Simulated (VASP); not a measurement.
# SiC (Moissanite 3C) (F-43m) in VASP: further runs

SiC (Moissanite 3C) is run at these levels: LDA; tasks: single point.

Everything below comes from runs of VASP 6.6.1. Logs are shortened: lines on timing, memory, paths and dates and some standing lists are left out, and cuts for length are marked.

## Step 1: The cell of the first run

Symmetry: F-43m, No. 216, cubic system. Conventional cell: a = 4.314 Å, b = 4.314 Å, c = 4.314 Å, α = 90.00°, β = 90.00°, γ = 90.00°. Within 2.5 Å of Si (site symmetry -43m) lie 4 C at 1.87 Å. Within 2.5 Å of C (site symmetry -43m) lie 4 Si at 1.87 Å.

## Step 2: Single point, LDA (strain -1%)

File INCAR:

```
SYSTEM = SiC
ALGO = Normal
EDIFF = 1E-6
ENCUT = 520
GGA = CA
ISIF = 2
ISMEAR = 0
LASPH = .True.
LCHARG = .False.
LREAL = .False.
LUSENCCL = .False.
LWAVE = .False.
NBANDS = 11
NELM = 60
PREC = Accurate
SIGMA = 0.01
```

File KPOINTS:

```
k-points
0
Gamma
  8 8 8
  0 0 0
```

File POSCAR:

```
SiC
1.0
    0.0000000000      2.1572100000      2.1572100000
    2.1572100000      0.0000000000      2.1572100000
    2.1572100000      2.1572100000      0.0000000000
Si C
1 1
Direct
    0.0000000000      0.0000000000      0.0000000000
    0.7500000000      0.7500000000      0.7500000000
```

Potentials or basis: VASP PAW LDA potentials, release 64 (Si, C).

Started as:

```console
cat potpaw_LDA.64/Si/POTCAR potpaw_LDA.64/C/POTCAR > POTCAR
mpirun -np 1 vasp_std > vasp.out
```

OUTCAR:

```text
SYSTEM = SiC
   EDIFF = 1E-6
   ENCUT = 520
   GGA = CA
   ISIF = 2
   ISMEAR = 0
   LASPH = .True.
   LREAL = .False.
   NELM = 60
   PREC = Accurate

 ion  position               nearest neighbor table
   1  0.000  0.000  0.000-   2 1.87   2 1.87   2 1.87   2 1.87
   2  0.750  0.750  0.750-   1 1.87   1 1.87   1 1.87   1 1.87

  LATTYP: Found a face centered cubic cell.
 ALAT       =     4.3144200000

  Lattice vectors:

 A1 = (   0.0000000000,   2.1572100000,   2.1572100000)
 A2 = (   2.1572100000,   0.0000000000,   2.1572100000)
 A3 = (   2.1572100000,   2.1572100000,   0.0000000000)

Analysis of symmetry for initial positions (statically):
=====================================================================
 Subroutine PRICEL returns:
 Original cell was already a primitive cell.

 Routine SETGRP: Setting up the symmetry group for a
 face centered cubic supercell.

 Subroutine GETGRP returns: Found 24 space group operations
 (whereof 24 operations were pure point group operations)
 out of a pool of 48 trial point group operations.

The static configuration has the point symmetry T_d .

Analysis of symmetry for dynamics (positions and initial velocities):
=====================================================================
 Subroutine PRICEL returns:
 Original cell was already a primitive cell.

 Routine SETGRP: Setting up the symmetry group for a
 face centered cubic supercell.

 Subroutine GETGRP returns: Found 24 space group operations
 (whereof 24 operations were pure point group operations)
 out of a pool of 48 trial point group operations.

The dynamic configuration has the point symmetry T_d .

 Subroutine INISYM returns: Found 24 space group operations
 (whereof 24 operations are pure point group operations),
 and found     1 'primitive' translations

----------------------------------------------------------------------------------------

                                     Primitive cell

  volume of cell :      20.0774

  direct lattice vectors                    reciprocal lattice vectors
     0.000000000  2.157210000  2.157210000    -0.231780865  0.231780865  0.231780865
     2.157210000  0.000000000  2.157210000     0.231780865 -0.231780865  0.231780865
     2.157210000  2.157210000  0.000000000     0.231780865  0.231780865 -0.231780865

  length of vectors
     3.050755639  3.050755639  3.050755639     0.401456235  0.401456235  0.401456235

  position of ions in fractional coordinates (direct lattice)
     0.000000000  0.000000000  0.000000000
     0.750000000  0.750000000  0.750000000

  ion indices of the primitive-cell ions
   primitive index   ion index
                 1           1
                 2           2

----------------------------------------------------------------------------------------

 KPOINTS: k-points

Automatic generation of k-mesh.
 Grid dimensions read from file:
 generate k-points for:    8    8    8

 Generating k-lattice:

  Cartesian coordinates                     Fractional coordinates (reciprocal lattice)
    -0.028972608  0.028972608  0.028972608     0.125000000  0.000000000  0.000000000
     0.028972608 -0.028972608  0.028972608     0.000000000  0.125000000  0.000000000
     0.028972608  0.028972608 -0.028972608     0.000000000  0.000000000  0.125000000

  Length of vectors
     0.050182029  0.050182029  0.050182029

  Shift w.r.t. Gamma in fractional coordinates (k-lattice)
     0.000000000  0.000000000  0.000000000

 Subroutine IBZKPT returns following result:
 ===========================================

 Found     29 irreducible k-points:

 Following reciprocal coordinates:
            Coordinates               Weight
  0.000000  0.000000  0.000000      1.000000
  0.125000  0.000000  0.000000      8.000000
  0.250000  0.000000  0.000000      8.000000
  0.375000  0.000000  0.000000      8.000000
  0.500000  0.000000  0.000000      4.000000
  0.125000  0.125000  0.000000      6.000000
[... 16 lines left out ...]
  0.500000  0.250000  0.125000     48.000000
 -0.375000  0.250000  0.125000     24.000000
 [... further k-points ...]
   k-points           NKPTS =     29   k-points in BZ     NKDIM =     29   number of bands    NBANDS=     11
   number of dos      NEDOS =    301   number of ions     NIONS =      2
   total plane-waves  NPLWV =  13824
   dimension x,y,z NGX =    24 NGY =   24 NGZ =   24
   dimension x,y,z NGXF=    48 NGYF=   48 NGZF=   48
   ions per type =               1   1
   NGX,Y,Z   is equivalent  to a cutoff of  13.08, 13.08, 13.08 a.u.
   NGXF,Y,Z  is equivalent  to a cutoff of  26.16, 26.16, 26.16 a.u.
 SYSTEM =  SiC
   PREC   = accura    normal or accurate (medium, high low for compatibility)
   ISTART =      0    job   : 0-new  1-cont  2-samecut
   ICHARG =      2    charge: 1-file 2-atom 10-const
   ISPIN  =      1    spin polarized calculation?
   LNONCOLLINEAR =      F non collinear calculations
   LSORBIT =      F    spin-orbit coupling
   LASPH  =      T    aspherical Exc in radial PAW
   ENCUT  =  520.0 eV  38.22 Ry    6.18 a.u.   5.67  5.67  5.67*2*pi/ulx,y,z
   NELM   =     60;   NELMIN=  2; NELMDL= -5     # of ELM steps
   EDIFF  = 0.1E-05   stopping-criterion for ELM
   LREAL  =      F    real-space projection
   EDIFFG = 0.1E-04   stopping-criterion for IOM
   NSW    =      0    number of steps for IOM
   IBRION =     -1    ionic relax: 0-MD 1-quasi-New 2-CG
   NFREE  =      0    steps in history (QN), initial steepest desc. (CG)
   ISIF   =      2    stress and relaxation
   ISYM   =      2    0-nonsym 1-usesym 2-fastsym
   POTIM  = 0.5000    time-step for ionic-motion
   TEBEG  =    0.0;   TEEND  =   0.0 temperature during run
   PSTRESS=    0.0 pullay stress
   NELECT =       8.0000    total number of electrons
   NUPDOWN=      -1.0000    fix difference up-down
   EMIN   =  10.00;   EMAX   =-10.00  energy-range for DOS
   EFERMI =   0.00;   METHOD = LEGACY
   ISMEAR =     0;   SIGMA  =   0.01  broadening in eV -4-tet -1-fermi 0-gaus
   EFERMI_NEDOS =   21; number of points for ismear=-14 and -15
   IALGO  =     38    algorithm
   IMIX   =      4    mixing-type and parameters
     AMIX     =   0.40;   BMIX     =  1.00
     AMIX_MAG =   1.60;   BMIX_MAG =  1.00
  volume/ion in A,a.u.               =      10.04        67.74
  Fermi-wavevector in a.u.,A,eV,Ry     =   1.204673  2.276501 19.745269  1.451236
  Thomas-Fermi vector in A             =   2.340391
   LORBIT       =      0    0 simple, 1 ext, 2 COOP (PROOUT), +10 PAW based schemes
   GGA     = CA    functional components
   LHFCALC =     F    Hartree Fock is set to
   AEXX    =    0.0000 exact exchange contribution
   IVDW    =     0    specifies the selected vdW correction
   LEPSILON=     F    determine dielectric tensor
   LRPA    =     F    only Hartree local field effects (RPA)
 non-spin polarized calculation
 Gauss-broadening in eV      SIGMA  =   0.01
  energy-cutoff  :      520.00
  volume of cell :       20.08
 maximum number of plane-waves:       560
   NGX = 11   NGY = 11   NGZ = 11

 number of electron       8.0000000 magnetization

 Free energy of the ion-electron system (eV)
  ---------------------------------------------------
  ext. energy  EPLUGINS =         0.00000000
  ---------------------------------------------------
  free energy    TOTEN  =       -16.63929941 eV

  energy without entropy =      -16.63929941  energy(sigma->0) =      -16.63929941

 E-fermi :   8.5439     XC(G=0): -11.6853

 val. band max:        8.4092844785   @ k =   0.0000   0.0000   0.0000
 cond. band min:       9.6866492036   @ k =   0.5000   0.5000   0.0000
 fundamental gap:      1.2773647251
 Fermi energy:         8.5438993587

 k-point     1 :       0.0000    0.0000    0.0000
  band No.  band energies     occupation
      1      -7.1446      2.00000
      2       8.4093      2.00000
      3       8.4093      2.00000
      4       8.4093      2.00000
      5      15.0573      0.00000
      6      15.8098      0.00000
      7      15.8098      0.00000
      8      15.8098      0.00000
      9      23.0438      0.00000
     10      23.0438      0.00000
     11      25.0510      0.00000

 k-point     2 :       0.1250    0.0000    0.0000
  band No.  band energies     occupation
      1      -6.8316      2.00000
      2       6.9301      2.00000
      3       8.2061      2.00000
      4       8.2061      2.00000
      5      15.1458      0.00000
      6      16.1652      0.00000
      7      16.1652      0.00000
      8      16.4463      0.00000
      9      21.7761      0.00000
     10      21.7761      0.00000
     11      24.5123      0.00000

 k-point     3 :       0.2500    0.0000    0.0000
  band No.  band energies     occupation
      1      -5.9138      2.00000
      2       4.0852      2.00000
      3       7.7974      2.00000
      4       7.7974      2.00000
      5      14.6178      0.00000
      6      16.3937      0.00000
      7      16.3937      0.00000
      8      17.9325      0.00000
      9      21.6098      0.00000
     10      21.6098      0.00000
     11      23.6332      0.00000

 k-point     4 :       0.3750    0.0000    0.0000
  band No.  band energies     occupation
      1      -4.5051      2.00000
      2       1.2755      2.00000
      3       7.4679      2.00000
      4       7.4679      2.00000
      5      14.2114      0.00000
      6      15.9270      0.00000
      7      15.9270      0.00000
      8      18.5001      0.00000
      9      23.6451      0.00000
     10      23.6451      0.00000
     11      24.0658      0.00000
[... 239 lines left out ...]
 k-point    22 :       0.3750    0.2500    0.1250
  band No.  band energies     occupation
      1      -5.1151      2.00000
      2       3.9322      2.00000
      3       5.4851      2.00000
      4       7.1215      2.00000
      5      13.7907      0.00000
      6      16.1355      0.00000
      7      17.0217      0.00000
      8      18.6036      0.00000
      9      20.7902      0.00000
     10      24.5301      0.00000
     11      28.0176      0.00000

 k-point    23 :       0.5000    0.2500    0.1250
  band No.  band energies     occupation
      1      -3.7577      2.00000
      2       1.8294      2.00000
      3       4.7529      2.00000
      4       6.4481      2.00000
      5      13.6992      0.00000
      6      16.1262      0.00000
      7      17.7339      0.00000
      8      18.9834      0.00000
      9      21.9213      0.00000
     10      25.0339      0.00000
     11      27.9436      0.00000

 k-point    24 :      -0.3750    0.2500    0.1250
  band No.  band energies     occupation
      1      -2.7381      2.00000
      2       0.4274      2.00000
      3       4.6530      2.00000
      4       6.0965      2.00000
      5      13.6312      0.00000
      6      15.8148      0.00000
      7      18.6854      0.00000
      8      19.5337      0.00000
      9      21.9645      0.00000
     10      24.7608      0.00000
     11      27.9094      0.00000

 [... further k-points ...]

------------------------ aborting loop because EDIFF is reached ----------------------------------------

  FORCE on cell =-STRESS in cart. coord.  units (eV):
  Direction    XX          YY          ZZ          XY          YZ          ZX
  --------------------------------------------------------------------------------------
  -------------------------------------------------------------------------------------
  Total        0.3501459      0.3501459      0.3501459     -0.0000000      0.0000000     -0.0000000
  in kB       27.9416662     27.9416662     27.9416662     -0.0000000      0.0000000     -0.0000000
  external PRESSURE =      27.9416662 kB  Pullay stress =       0.0000000 kB

 VOLUME and BASIS-vectors are now :
 -----------------------------------------------------------------------------
  energy-cutoff  :      520.00
  volume of cell :       20.08
      direct lattice vectors                 reciprocal lattice vectors
     0.000000000  2.157210000  2.157210000    -0.231780865  0.231780865  0.231780865
     2.157210000  0.000000000  2.157210000     0.231780865 -0.231780865  0.231780865
     2.157210000  2.157210000  0.000000000     0.231780865  0.231780865 -0.231780865

 POSITION                                       TOTAL-FORCE (eV/Angst)
 -----------------------------------------------------------------------------------
      0.00000      0.00000      0.00000         0.000000      0.000000      0.000000
      3.23582      3.23582      3.23582        -0.000000     -0.000000     -0.000000
 -----------------------------------------------------------------------------------
    total drift:                               -0.000000     -0.000000     -0.000000

  FREE ENERGIE OF THE ION-ELECTRON SYSTEM (eV)
  ---------------------------------------------------
  free  energy   TOTEN  =       -16.6392994092 eV

  energy  without entropy=      -16.6392994092  energy(sigma->0) =      -16.63929941
```

Run time: 29 s. Hardware: 1 × NVIDIA H100 80GB with 1 thread of AMD EPYC 7R13 (Zen 3), shared host; peak memory 1.2 GiB.

Results:

```
Free energy            : -16.6393 eV
Pressure               : 2.8 GPa
Band gap on the k mesh : 1.28 eV, indirect (least direct gap 4.53 eV)
```

Levels at points of the mesh, in eV from the valence-band top:
```csv
k point,band 2,band 3,band 4,band 5,band 6,band 7
"(0.00, 0.00, 0.00)",0.00,0.00,0.00,6.65,7.40,7.40
"(0.50, 0.00, 0.00)",-8.72,-1.06,-1.06,5.67,7.25,7.25
"(0.50, 0.50, 0.00)",-7.91,-3.25,-3.25,1.28,4.29,14.18
```

Caveat: the cell differs from its parent crystal (strain -1%). A k mesh can miss the band edges.

## Step 3: Single point, LDA (strain -2%)

File INCAR:

```
ALGO = Normal ; EDIFF = 1E-7
ENCUT = 520 ; GGA = CA
ISIF = 2 ; ISMEAR = 0
LASPH = True ; LCHARG = False
LREAL = False ; LUSENCCL = False
LWAVE = False ; NBANDS = 11
NELM = 100 ; PREC = Accurate
SIGMA = 0.01
```

File KPOINTS:

```
k-points
0
Gamma
  8 8 8
```

File POSCAR:

```
SiC
1.0
    0.0000000000      2.1354200000      2.1354200000
    2.1354200000      0.0000000000      2.1354200000
    2.1354200000      2.1354200000      0.0000000000
Si C
1 1
Direct
    0.0000000000      0.0000000000      0.0000000000
    0.7500000000      0.7500000000      0.7500000000
```

Potentials or basis: VASP PAW LDA potentials, release 64 (Si, C).

Started as:

```console
cat potpaw_LDA.64/Si/POTCAR potpaw_LDA.64/C/POTCAR > POTCAR
mpirun -np 1 vasp_std > vasp.out
```

OUTCAR:

```text
EDIFF = 1E-7
   ENCUT = 520
   GGA = CA
   ISIF = 2
   ISMEAR = 0
   LASPH = True
   LREAL = False
   NELM = 100
   PREC = Accurate

 ion  position               nearest neighbor table
   1  0.000  0.000  0.000-   2 1.85   2 1.85   2 1.85   2 1.85
   2  0.750  0.750  0.750-   1 1.85   1 1.85   1 1.85   1 1.85

  LATTYP: Found a face centered cubic cell.
 ALAT       =     4.2708400000

  Lattice vectors:

 A1 = (   0.0000000000,   2.1354200000,   2.1354200000)
[... 523 lines left out ...]
------------------------ aborting loop because EDIFF is reached ----------------------------------------

  FORCE on cell =-STRESS in cart. coord.  units (eV):
  Direction    XX          YY          ZZ          XY          YZ          ZX
  --------------------------------------------------------------------------------------
  -------------------------------------------------------------------------------------
  Total        1.2775591      1.2775591      1.2775591      0.0000000      0.0000000      0.0000000
  in kB      105.1021703    105.1021703    105.1021703      0.0000000      0.0000000      0.0000000
  external PRESSURE =     105.1021703 kB  Pullay stress =       0.0000000 kB

 VOLUME and BASIS-vectors are now :
 -----------------------------------------------------------------------------
  energy-cutoff  :      520.00
  volume of cell :       19.48
      direct lattice vectors                 reciprocal lattice vectors
     0.000000000  2.135420000  2.135420000    -0.234145976  0.234145976  0.234145976
     2.135420000  0.000000000  2.135420000     0.234145976 -0.234145976  0.234145976
     2.135420000  2.135420000  0.000000000     0.234145976  0.234145976 -0.234145976

 POSITION                                       TOTAL-FORCE (eV/Angst)
 -----------------------------------------------------------------------------------
      0.00000      0.00000      0.00000         0.000000     -0.000000     -0.000000
      3.20313      3.20313      3.20313         0.000000      0.000000      0.000000
 -----------------------------------------------------------------------------------
    total drift:                               -0.000000     -0.000000     -0.000000

  FREE ENERGIE OF THE ION-ELECTRON SYSTEM (eV)
  ---------------------------------------------------
  free  energy   TOTEN  =       -16.6143613349 eV

  energy  without entropy=      -16.6143613349  energy(sigma->0) =      -16.61436133
```

stdout:

```text
Offloading initialized ...    1 GPUs detected
 POSCAR found type information on POSCAR SiC
 POSCAR found :  2 types and       2 ions
 scaLAPACK will be used selectively (only on CPU)
 LDA part: xc-table for (Slater(with rela. corr.)+CA(PZ))
 , standard interpolation
 POSCAR, INCAR and KPOINTS ok, starting setup
 FFT: planning ... GRIDC
 FFT: planning ... GRID_SOFT
 FFT: planning ... GRID
 WAVECAR not read
 entering main loop
```

It took 33 s on 1 × NVIDIA H100 80GB with 1 thread of AMD EPYC 7R13 (Zen 3), shared host; peak memory 1.2 GiB.

Results:

```yaml
Free_energy: -16.6144 eV
Pressure: 10.5 GPa
Band_gap_on_the_k_mesh: 1.25 eV, indirect (least direct gap 4.56 eV)
```

Caveat: the cell differs from its parent crystal (strain -2%). A k mesh can miss the band edges.

## Step 4: Single point, LDA (strain +1%)

File INCAR:

```
SYSTEM = SiC
  PREC = Accurate
  ENCUT = 520
  EDIFF = 1E-7
  ISMEAR = 0
  SIGMA = 0.01
  LREAL = .FALSE.
  LASPH = .TRUE.
  NELM = 60
  ALGO = Normal
  ISIF = 2
  LWAVE = .FALSE.
  LCHARG = .FALSE.
  GGA = CA
  NBANDS = 11
  LUSENCCL = .FALSE.
```

File KPOINTS:

```
regular mesh
0
G
  8 8 8
  0 0 0
```

File POSCAR:

```
SiC
1.0
    0.0000000000      2.2007900000      2.2007900000
    2.2007900000      0.0000000000      2.2007900000
    2.2007900000      2.2007900000      0.0000000000
Si C
1 1
Direct
    0.0000000000      0.0000000000      0.0000000000
    0.7500000000      0.7500000000      0.7500000000
```

Started as:

```console
cat potpaw_LDA.64/Si/POTCAR potpaw_LDA.64/C/POTCAR > POTCAR
mpirun -np 1 vasp_std > vasp.out
```

It took 33 s on 1 × NVIDIA H100 80GB with 1 thread of AMD EPYC 7R13 (Zen 3), shared host; peak memory 1.2 GiB.

Results (log left out):

* Free energy: -16.6093 eV
* Pressure: -10.0 GPa
* Band gap on the k mesh: 1.33 eV, indirect (least direct gap 4.46 eV)

Levels at points of the mesh, in eV from the valence-band top:
```csv
k point,band 1,band 2,band 3,band 4,band 5,band 6,band 7,band 8,band 9
"(0.00, 0.00, 0.00)",-15.08,0.00,0.00,0.00,5.94,6.99,6.99,6.99,14.29
"(0.50, 0.00, 0.00)",-11.58,-8.39,-1.05,-1.05,5.12,7.01,7.01,9.75,15.58
"(0.50, 0.50, 0.00)",-10.12,-7.72,-3.14,-3.14,1.33,4.08,13.48,13.48,14.16
```

Caveat: the cell differs from its parent crystal (strain +1%). A k mesh can miss the band edges.

## Step 5: The runs side by side

```csv
cell,gap on the mesh (eV),pressure (GPa)
"a = 3.051 Å, angles 60.0°, 2 atoms",1.28,2.8
"a = 3.020 Å, angles 60.0°, 2 atoms",1.25,10.5
"a = 3.112 Å, angles 60.0°, 2 atoms",1.33,-10.0
```

Alike in all rows: task single point; level LDA; potentials or basis VASP PAW LDA potentials, release 64 (Si, C); no spin polarisation; k mesh 8 × 8 × 8; cutoff (eV) 520; smearing gaussian 0.01 eV.

Absolute energies hang on the potentials; compare differences alone.
